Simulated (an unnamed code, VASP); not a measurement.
## Cross-check of Al11O16 (start site: Al_i (8-fold void)) between VASP and the unnamed code

One calculation is typed for both programs; each brings its own data sets. How far apart do they land? Of the first pair: The structure shown is the start of the unnamed-code relaxation below; VASP solves that cell, so the two are compared at the walk's first step.

Program: the unnamed code. Level of theory: plane waves, with VASP 6.6.1 beside it; PBEsol. Results are calculated unless marked as measured.

### Step 1. The structure

The cell holds 81 atoms: 33 Al and 48 O. Cell: a = 10.280 Å, b = 10.280 Å, c = 10.280 Å, α = 55.3°, β = 55.3°, γ = 55.3°. It derives from Al2O3 (Al2O3 (R-3c)). Nearest the centre at fractional (0.495, 0.496, 0.009): Al33 at 0.05 Å, O39 at 1.90 Å, Al6 at 1.90 Å, Al27 at 1.92 Å, O68 at 1.95 Å, O60 at 1.95 Å, O53 at 1.99 Å, O49 at 2.01 Å.

Structure file:

```xyz
81
Lattice="4.7739 2.7562 8.6765 -4.7739 2.7562 8.6765 0.0000 -5.5124 8.6765" Properties=species:S:1:pos:R:3 pbc="T T T"
Al   -0.0073    0.0489    8.4402
Al    0.0349   -0.0187   11.0591
Al    0.0053    0.0493    1.9191
Al    0.0094    0.0484    4.5905
Al   -0.0335   -2.7225   12.7866
Al   -0.0112   -2.7950   15.4574
Al   -0.0142   -2.8041    6.2612
Al   -0.0078   -2.7120    8.8984
Al   -2.4276    1.3776   12.7999
Al   -2.3701    1.4249   15.4230
Al   -2.4278    1.3502    6.2565
Al   -2.3774    1.3297    8.9287
Al   -2.4189   -1.4123   17.1267
Al   -2.3662   -1.3691   19.8108
Al   -2.3872   -1.3935   10.5541
Al   -2.4004   -1.3490   13.2971
Al    2.3775    1.3865   12.8192
Al    2.4341    1.3701   15.4423
Al    2.3832    1.3810    6.3132
Al    2.3810    1.4219    8.8972
Al    2.3630   -1.4220   17.1093
Al    2.3395   -1.3846   19.7806
Al    2.3513   -1.3497   10.5812
Al    2.3576   -1.3488   13.2309
Al   -0.0052    2.7654   17.0602
Al    0.0455    2.7764   19.7701
Al    0.0202    2.8010   10.5922
Al   -0.0393    2.7731   13.2847
Al   -0.0455   -0.0207   21.4459
Al   -0.0040   -0.0498   24.1072
Al    0.0340    0.0366   14.9393
Al    0.0407    0.0093   17.5695
Al    0.0225    2.6382    8.6760
O     0.9581   -1.3905    5.3858
O     1.7067    0.1108    7.5955
O    -1.6908   -0.0788    5.4111
O     0.7026    1.4555    5.4436
O    -0.7732   -1.4742    7.5736
O    -0.8796    1.3945    7.5910
O     0.9384   -4.1408    9.8093
O     1.6732   -2.6884   11.9187
O    -1.6994   -2.8955    9.7666
O     0.6881   -1.2867    9.7453
O    -0.7469   -4.2943   11.9380
O    -0.9306   -1.3662   11.8818
O    -1.4762   -0.0453    9.7748
O    -0.7010    1.5227   11.9039
O    -4.0324    1.2190    9.7439
O    -1.6577    2.8576    9.8096
O    -3.1497   -0.0761   11.9254
O    -3.3063    2.8056   11.9287
O    -1.4384   -2.7462   14.0555
O    -0.7297   -1.3090   16.2914
O    -4.0599   -1.4495   14.1207
O    -1.6585    0.0775   14.1340
O    -3.1230   -2.8263   16.2924
O    -3.3117    0.0133   16.2204
O     3.3507    0.0332    9.7662
O     4.0589    1.5389   11.9239
O     0.7002    1.2254    9.7699
O     3.1307    2.9088    9.7330
O     1.6243   -0.1405   11.9036
O     1.5096    2.7495   11.9326
O     3.2825   -2.7836   14.0715
O     4.0003   -1.2814   16.2505
O     0.6893   -1.5196   14.0919
O     3.0991    0.0978   14.0554
O     1.6084   -2.8614   16.2593
O     1.4330    0.0251   16.2349
O     0.9495    1.3522   14.0631
O     1.6776    2.8872   16.3106
O    -1.6533    2.6754   14.1369
O     0.7227    4.2449   14.0500
O    -0.7595    1.2919   16.2982
O    -0.9550    4.1651   16.2961
O     0.9144   -1.3934   18.4836
O     1.6285    0.0881   20.6391
O    -1.6456   -0.1192   18.3893
O     0.7348    1.5025   18.4862
O    -0.7284   -1.4741   20.6536
O    -0.9097    1.4210   20.6259
```

### Step 2. The unnamed code: relaxation, PBEsol

The unnamed code runs on its default PAW (the set named soft_2) files.

The two programs are compared at the cell with which this relaxation starts, whose forces are those of its first step.

The input, input.yaml:

```yaml
crystal:
  lattice:
    - [2.38693371, 1.37809682, 4.33826903]
    - [-2.38693371, 1.37809682, 4.33826903]
    - [0.0, -2.75619364, 4.33826903]
  atoms:
    - { symbol: Al, position: [0.64792089, 0.64792089, 0.64792089] }
    - { symbol: Al, position: [0.85207911, 0.85207911, 0.85207911] }
    - { symbol: Al, position: [0.14792089, 0.14792089, 0.14792089] }
    - { symbol: Al, position: [0.35207911, 0.35207911, 0.35207911] }
    - { symbol: O, position: [0.44414023, 0.05585977, 0.75] }
    - { symbol: O, position: [0.94414023, 0.25, 0.55585977] }
    - { symbol: O, position: [0.05585977, 0.75, 0.44414023] }
    - { symbol: O, position: [0.75, 0.44414023, 0.05585977] }
    - { symbol: O, position: [0.25, 0.55585977, 0.94414023] }
    - { symbol: O, position: [0.55585977, 0.94414023, 0.25] }
  supercell: [2, 2, 2]
  defects:
    - { interstitial: { symbol: Al, position: [0.494839, 0.495925, 0.009237] } }
basis:
  ecutwfc: 420
  xc_grid: 2
hamiltonian:
  xc: pbesol
kpoints:
  mp_grid: { grid: [1, 1, 1], shift: [0.25, 0.25, 0.25] }
magnetization:
  spin_polarized: true
  initial_magnetization: 1
  spin_locking: { lock_magnetization: hard }
scf:
  occupations: { method: fixed }
  max_iter: 60
output:
  forces: true
  charged_corrections: { epsilon: [3.3, 3.3, 3.26], static_epsilon: [9.72, 9.72, 11.81] }
relax:
  f_tol: 0.02
  max_steps: 80
  random_displacement: { amplitude: 0.05, seed: 5293 }
checkpoint:
  write: "../q0_M1.relax.run"
  compress: false
  write_wavefunctions: true
  write_every: 100000
```

The run is started by

```console
$ dft run input.yaml --threads 8 --pin off --max-ram 22609MiB --backend cpu --events-out ev --progress --plain --runs-dir out
```

Numbers of over 12 decimals in the logs are rounded to 6 here.

Output:

```text
Engine: dft, aarch64-unknown-linux-gnu
Pseudopotentials: kind: paw
Pseudopotential: Al, paw, valence charge 3, recommended cutoff 420 eV (normal), Al.paw
Pseudopotential: O, paw, valence charge 6, recommended cutoff 420 eV (normal), O.paw
Functional definition: PBEsol
  exchange = pbesol_x
  correlation = pbesol_c
Crystal: 81 atoms, lattice volume = 684.980 Å³
Basis set: ecut = 420 eV, 13367 PW (Γ), exchange–correlation on 144×144×144 points (8 copies of the dense FFT grid, shifted against one another)
Bands: 275, of which v1, the nominal top of the filled ones, is band 194 counted from 1 (193 counted from 0)
Symmetry: 1 space group operations
k-points: 1
Non-local potential: Al, projectors of the file, l = 0: 2, l = 1: 2, l = 2: 1
Non-local potential: O, projectors of the file, l = 0: 2, l = 1: 2, l = 2: 1
PAW form: soft (Blöchl's): semilocal exchange-correlation on the pseudo side does not see the compensation charge
PAW frozen core: Al, regenerated for the run's functional, and the local potential with it (the file was generated under x = pbe(κ = 0.804, μ = 0.219515), c = pbe(β = 0.066725))
PAW frozen core: O, regenerated for the run's functional, and the local potential with it (the file was generated under x = pbe(κ = 0.804, μ = 0.219515), c = pbe(β = 0.066725))
PAW one-centre angular grid: Al, 110 points (default); XC on 64 Gauss nodes
PAW one-centre angular grid: O, 110 points (default); XC on 64 Gauss nodes
Initial density: superposition of atomic densities (chi_scale 0.1, normalization cell, long waves kept (reshape's long-wave potential 0.24 eV rms))
Starting moments: Σ|m| = 1 μB on 81 of 81 sites
Initial wavefunctions: pseudopotential atomic-orbital guess
Functional: x = pbesol(κ = 0.804, μ = 0.123457), c = pbesol(β = 0.046)
SCF iter   1: F=—  HF=-44363.131575 eV  |F-HF|=—  |Δ(HF+E_count)|=         —  Δρ=5.84e-2 (↑5.84e-2 ↓5.77e-2)  dr2=9.37e1  dr2_m=1.26e-1  M=1.000 μB ∫|m|=1.004 μB  β_m=0.30  ethr=3.10e-3  ⟨swp⟩=5.0  Hψ=1704  notcnv=0  defer=158
preconditioner: auto → Resta (q_TF=auto, 2.481 Å⁻¹)  ε∞=3.3  [insulator: Δε(μ)=0.773 eV  Ē_g=18.246 eV  n_scr=174 (ndim 8)  ℏωp=27.9 eV  f_vac=0.000  ε∞_Penn≈3.3]
spin=Collinear: Resta preconditioning applied to the charge; magnetization (m = ρ↑ − ρ↓) channel mixes plain (no charge-response kernel on spin).
SCF iter   2: F=—  HF=-44341.925325 eV  |F-HF|=—  |Δ(HF+E_count)|=    2.12e1  Δρ=2.87e-2 (↑2.87e-2 ↓2.86e-2)  dr2=2.33e1  dr2_m=3.56e-2  M=1.000 μB ∫|m|=1.006 μB  β_m=0.43  ethr=3.10e-3  ⟨swp⟩=3.0  Hψ=923  notcnv=0  defer=158
SCF iter   3: F=—  HF=-44335.631520 eV  |F-HF|=—  |Δ(HF+E_count)|=    6.29e0  Δρ=1.23e-2 (↑1.21e-2 ↓1.23e-2)  dr2=2.13e0  dr2_m=6.11e-3  M=1.000 μB ∫|m|=1.042 μB  β_m=0.68  ethr=3.10e-3  ⟨swp⟩=3.0  Hψ=788  notcnv=0  defer=157
SCF iter   4: F=—  HF=-44335.346071 eV  |F-HF|=—  |Δ(HF+E_count)|=   2.85e-1  Δρ=4.87e-3 (↑4.87e-3 ↓3.35e-3)  dr2=9.00e-1  dr2_m=9.77e-3  M=1.000 μB ∫|m|=1.059 μB  β_m=0.55  ethr=5.50e-4  ⟨swp⟩=3.5  Hψ=863  notcnv=0  defer=158
SCF iter   5: F=—  HF=-44335.210028 eV  |F-HF|=—  |Δ(HF+E_count)|=   1.36e-1  Δρ=1.37e-3 (↑1.37e-3 ↓8.74e-4)  dr2=3.31e-2  dr2_m=3.06e-3  M=1.000 μB ∫|m|=1.056 μB  β_m=0.61  ethr=2.33e-4  ⟨swp⟩=3.0  Hψ=548  notcnv=0  defer=159
SCF iter   6: F=—  HF=-44335.213010 eV  |F-HF|=—  |Δ(HF+E_count)|=   2.98e-3  Δρ=5.86e-4 (↑5.86e-4 ↓4.76e-4)  dr2=2.91e-3  dr2_m=9.55e-4  M=1.000 μB ∫|m|=1.048 μB  β_m=0.81  ethr=8.55e-6  ⟨swp⟩=3.0  Hψ=969  notcnv=0  defer=159
SCF iter   7: F=—  HF=-44335.216605 eV  |F-HF|=—  |Δ(HF+E_count)|=   3.59e-3  Δρ=2.89e-4 (↑2.89e-4 ↓1.83e-4)  dr2=1.17e-3  dr2_m=1.70e-4  M=1.000 μB ∫|m|=1.046 μB  β_m=0.81  ethr=7.53e-7  ⟨swp⟩=3.0  Hψ=794  notcnv=0  defer=159
SCF iter   8: F=—  HF=-44335.216766 eV  |F-HF|=—  |Δ(HF+E_count)|=   1.61e-4  Δρ=1.83e-4 (↑9.01e-5 ↓1.83e-4)  dr2=4.25e-4  dr2_m=4.02e-5  M=1.000 μB ∫|m|=1.045 μB  β_m=0.71  ethr=3.02e-7  ⟨swp⟩=2.5  Hψ=790  notcnv=0  defer=159
SCF iter   9: F=—  HF=-44335.216783 eV  |F-HF|=—  |Δ(HF+E_count)|=   1.72e-5  Δρ=1.05e-4 (↑1.05e-4 ↓4.36e-5)  dr2=5.47e-5  dr2_m=3.02e-5  M=1.000 μB ∫|m|=1.045 μB  β_m=0.86  ethr=1.10e-7  ⟨swp⟩=2.5  Hψ=785  notcnv=0  defer=159
SCF iter  10: F=—  HF=-44335.216849 eV  |F-HF|=—  |Δ(HF+E_count)|=   6.65e-5  Δρ=4.01e-5 (↑3.61e-5 ↓4.01e-5)  dr2=2.35e-5  dr2_m=1.85e-6  M=1.000 μB ∫|m|=1.045 μB  β_m=0.77  ethr=2.58e-9  ⟨swp⟩=5.0  Hψ=1676  notcnv=0
SCF iter  11: F=—  HF=-44335.216850 eV  |F-HF|=—  |Δ(HF+E_count)|=   3.22e-7  Δρ=1.33e-5 (↑1.33e-5 ↓1.12e-5)  dr2=2.46e-6  dr2_m=2.77e-7  M=1.000 μB ∫|m|=1.045 μB  β_m=0.75  ethr=2.58e-9  ⟨swp⟩=2.0  Hψ=1636  notcnv=0
SCF iter  12: F=—  HF=-44335.216850 eV  |F-HF|=—  |Δ(HF+E_count)|=   4.01e-7  Δρ=4.69e-6 (↑4.69e-6 ↓4.39e-6)  dr2=2.39e-7  dr2_m=7.49e-8  M=1.000 μB ∫|m|=1.045 μB  β_m=0.81  ethr=6.35e-10  ⟨swp⟩=3.0  Hψ=1236  notcnv=0
[...]
--- Relaxed structure (15 steps of the walk, 13 accepted, 0 SCFs on fresh bases) ---
  F+E_penalty+E_count = -44344.07545435 eV   max|allowed force component| = 1.968e-2 eV/Å
  atoms:
    - { symbol: Al, position: [0.325295, 0.311652, 0.333800] }
    - { symbol: Al, position: [0.426232, 0.421583, 0.426745] }
    - { symbol: Al, position: [0.071111, 0.076405, 0.072151] }
    - { symbol: Al, position: [0.174169, 0.175235, 0.176394] }
    - { symbol: O, position: [0.220341, 0.026337, 0.375629] }
    - { symbol: O, position: [0.469938, 0.119320, 0.277689] }
    - { symbol: O, position: [0.034387, 0.375359, 0.220272] }
    - { symbol: O, position: [0.374998, 0.218011, 0.025439] }
    - { symbol: O, position: [0.125040, 0.275922, 0.471658] }
    - { symbol: O, position: [0.296867, 0.469901, 0.116727] }
    - { symbol: Al, position: [0.317930, 0.318537, 0.817716] }
    - { symbol: Al, position: [0.414945, 0.415635, 0.915074] }
    - { symbol: Al, position: [0.072264, 0.073373, 0.572646] }
    - { symbol: Al, position: [0.174913, 0.175902, 0.675472] }
    - { symbol: O, position: [0.215359, 0.038733, 0.870934] }
    - { symbol: O, position: [0.472292, 0.122798, 0.777224] }
    - { symbol: O, position: [0.038382, 0.371351, 0.715581] }
    - { symbol: O, position: [0.370381, 0.216252, 0.538364] }
    - { symbol: O, position: [0.122388, 0.277668, 0.972386] }
    - { symbol: O, position: [0.277134, 0.473173, 0.622072] }
    - { symbol: Al, position: [0.321528, 0.825636, 0.325015] }
    - { symbol: Al, position: [0.422909, 0.924035, 0.430125] }
    - { symbol: Al, position: [0.071294, 0.578751, 0.069896] }
    - { symbol: Al, position: [0.163524, 0.683885, 0.182477] }
    - { symbol: O, position: [0.224380, 0.527247, 0.372044] }
    - { symbol: O, position: [0.475750, 0.622715, 0.291264] }
    - { symbol: O, position: [0.019608, 0.881922, 0.221591] }
    - { symbol: O, position: [0.337380, 0.752821, 0.025652] }
    - { symbol: O, position: [0.125574, 0.777911, 0.470231] }
    - { symbol: O, position: [0.275812, 0.972991, 0.125817] }
    - { symbol: Al, position: [0.310707, 0.834150, 0.825818] }
    - { symbol: Al, position: [0.420545, 0.927376, 0.926562] }
    - { symbol: Al, position: [0.075406, 0.572965, 0.571270] }
    - { symbol: Al, position: [0.174441, 0.677105, 0.674185] }
    - { symbol: O, position: [0.217319, 0.526051, 0.875040] }
    - { symbol: O, position: [0.468893, 0.617069, 0.797881] }
    - { symbol: O, position: [0.025439, 0.876342, 0.720586] }
    - { symbol: O, position: [0.374534, 0.720853, 0.534540] }
    - { symbol: O, position: [0.118192, 0.778254, 0.970322] }
    - { symbol: O, position: [0.274799, 0.972230, 0.625569] }
    - { symbol: Al, position: [0.824988, 0.322243, 0.325104] }
    - { symbol: Al, position: [0.929652, 0.424083, 0.423463] }
    - { symbol: Al, position: [0.569753, 0.072321, 0.078129] }
    - { symbol: Al, position: [0.681759, 0.165638, 0.182805] }
[...]
- { symbol: Al, position: [0.832993, 0.326788, 0.811431] }
    - { symbol: Al, position: [0.927461, 0.427014, 0.920290] }
    - { symbol: Al, position: [0.571804, 0.072072, 0.575719] }
    - { symbol: Al, position: [0.676233, 0.174932, 0.674548] }
[...]
- { symbol: Al, position: [0.822752, 0.824470, 0.323459] }
    - { symbol: Al, position: [0.925614, 0.926667, 0.425728] }
    - { symbol: Al, position: [0.592706, 0.591816, 0.090779] }
    - { symbol: Al, position: [0.683974, 0.685093, 0.184361] }
[...]
- { symbol: O, position: [0.623267, 0.775885, 0.475327] }
    - { symbol: O, position: [0.774711, 0.976099, 0.123629] }
    - { symbol: Al, position: [0.825029, 0.825846, 0.821507] }
    - { symbol: Al, position: [0.923016, 0.930868, 0.923278] }
    - { symbol: Al, position: [0.577860, 0.570713, 0.571633] }
    - { symbol: Al, position: [0.682933, 0.682814, 0.664643] }
    - { symbol: O, position: [0.753206, 0.526586, 0.837605] }
    - { symbol: O, position: [0.972716, 0.626563, 0.775736] }
    - { symbol: O, position: [0.526127, 0.872665, 0.725059] }
    - { symbol: O, position: [0.880726, 0.722670, 0.519872] }
    - { symbol: O, position: [0.622124, 0.792405, 0.975420] }
    - { symbol: O, position: [0.777010, 0.971096, 0.625653] }
    - { symbol: Al, position: [0.505758, 0.509382, 0.00879856] }
```

Elapsed: 2.7 min, on 8 threads of Arm Neoverse V2, shared host; peak memory 2.4 GiB.

(Continued in part 2 of 2.)

[Lines on the potential files, build, host, timing and source positions are cut from VASP's logs without a mark.]

[Logs are printed without paths, hosts, clocks, repeated set-up lines and the standing remarks that a program may print on its own settings, such as how far it seeks lower states.]

[Hosts, paths, dates, database ids (printed as entryN), source tags and the programs' standing remarks are cut or masked in the printed files.]

[VASP runs that did not converge can be left out without a line of their own.]
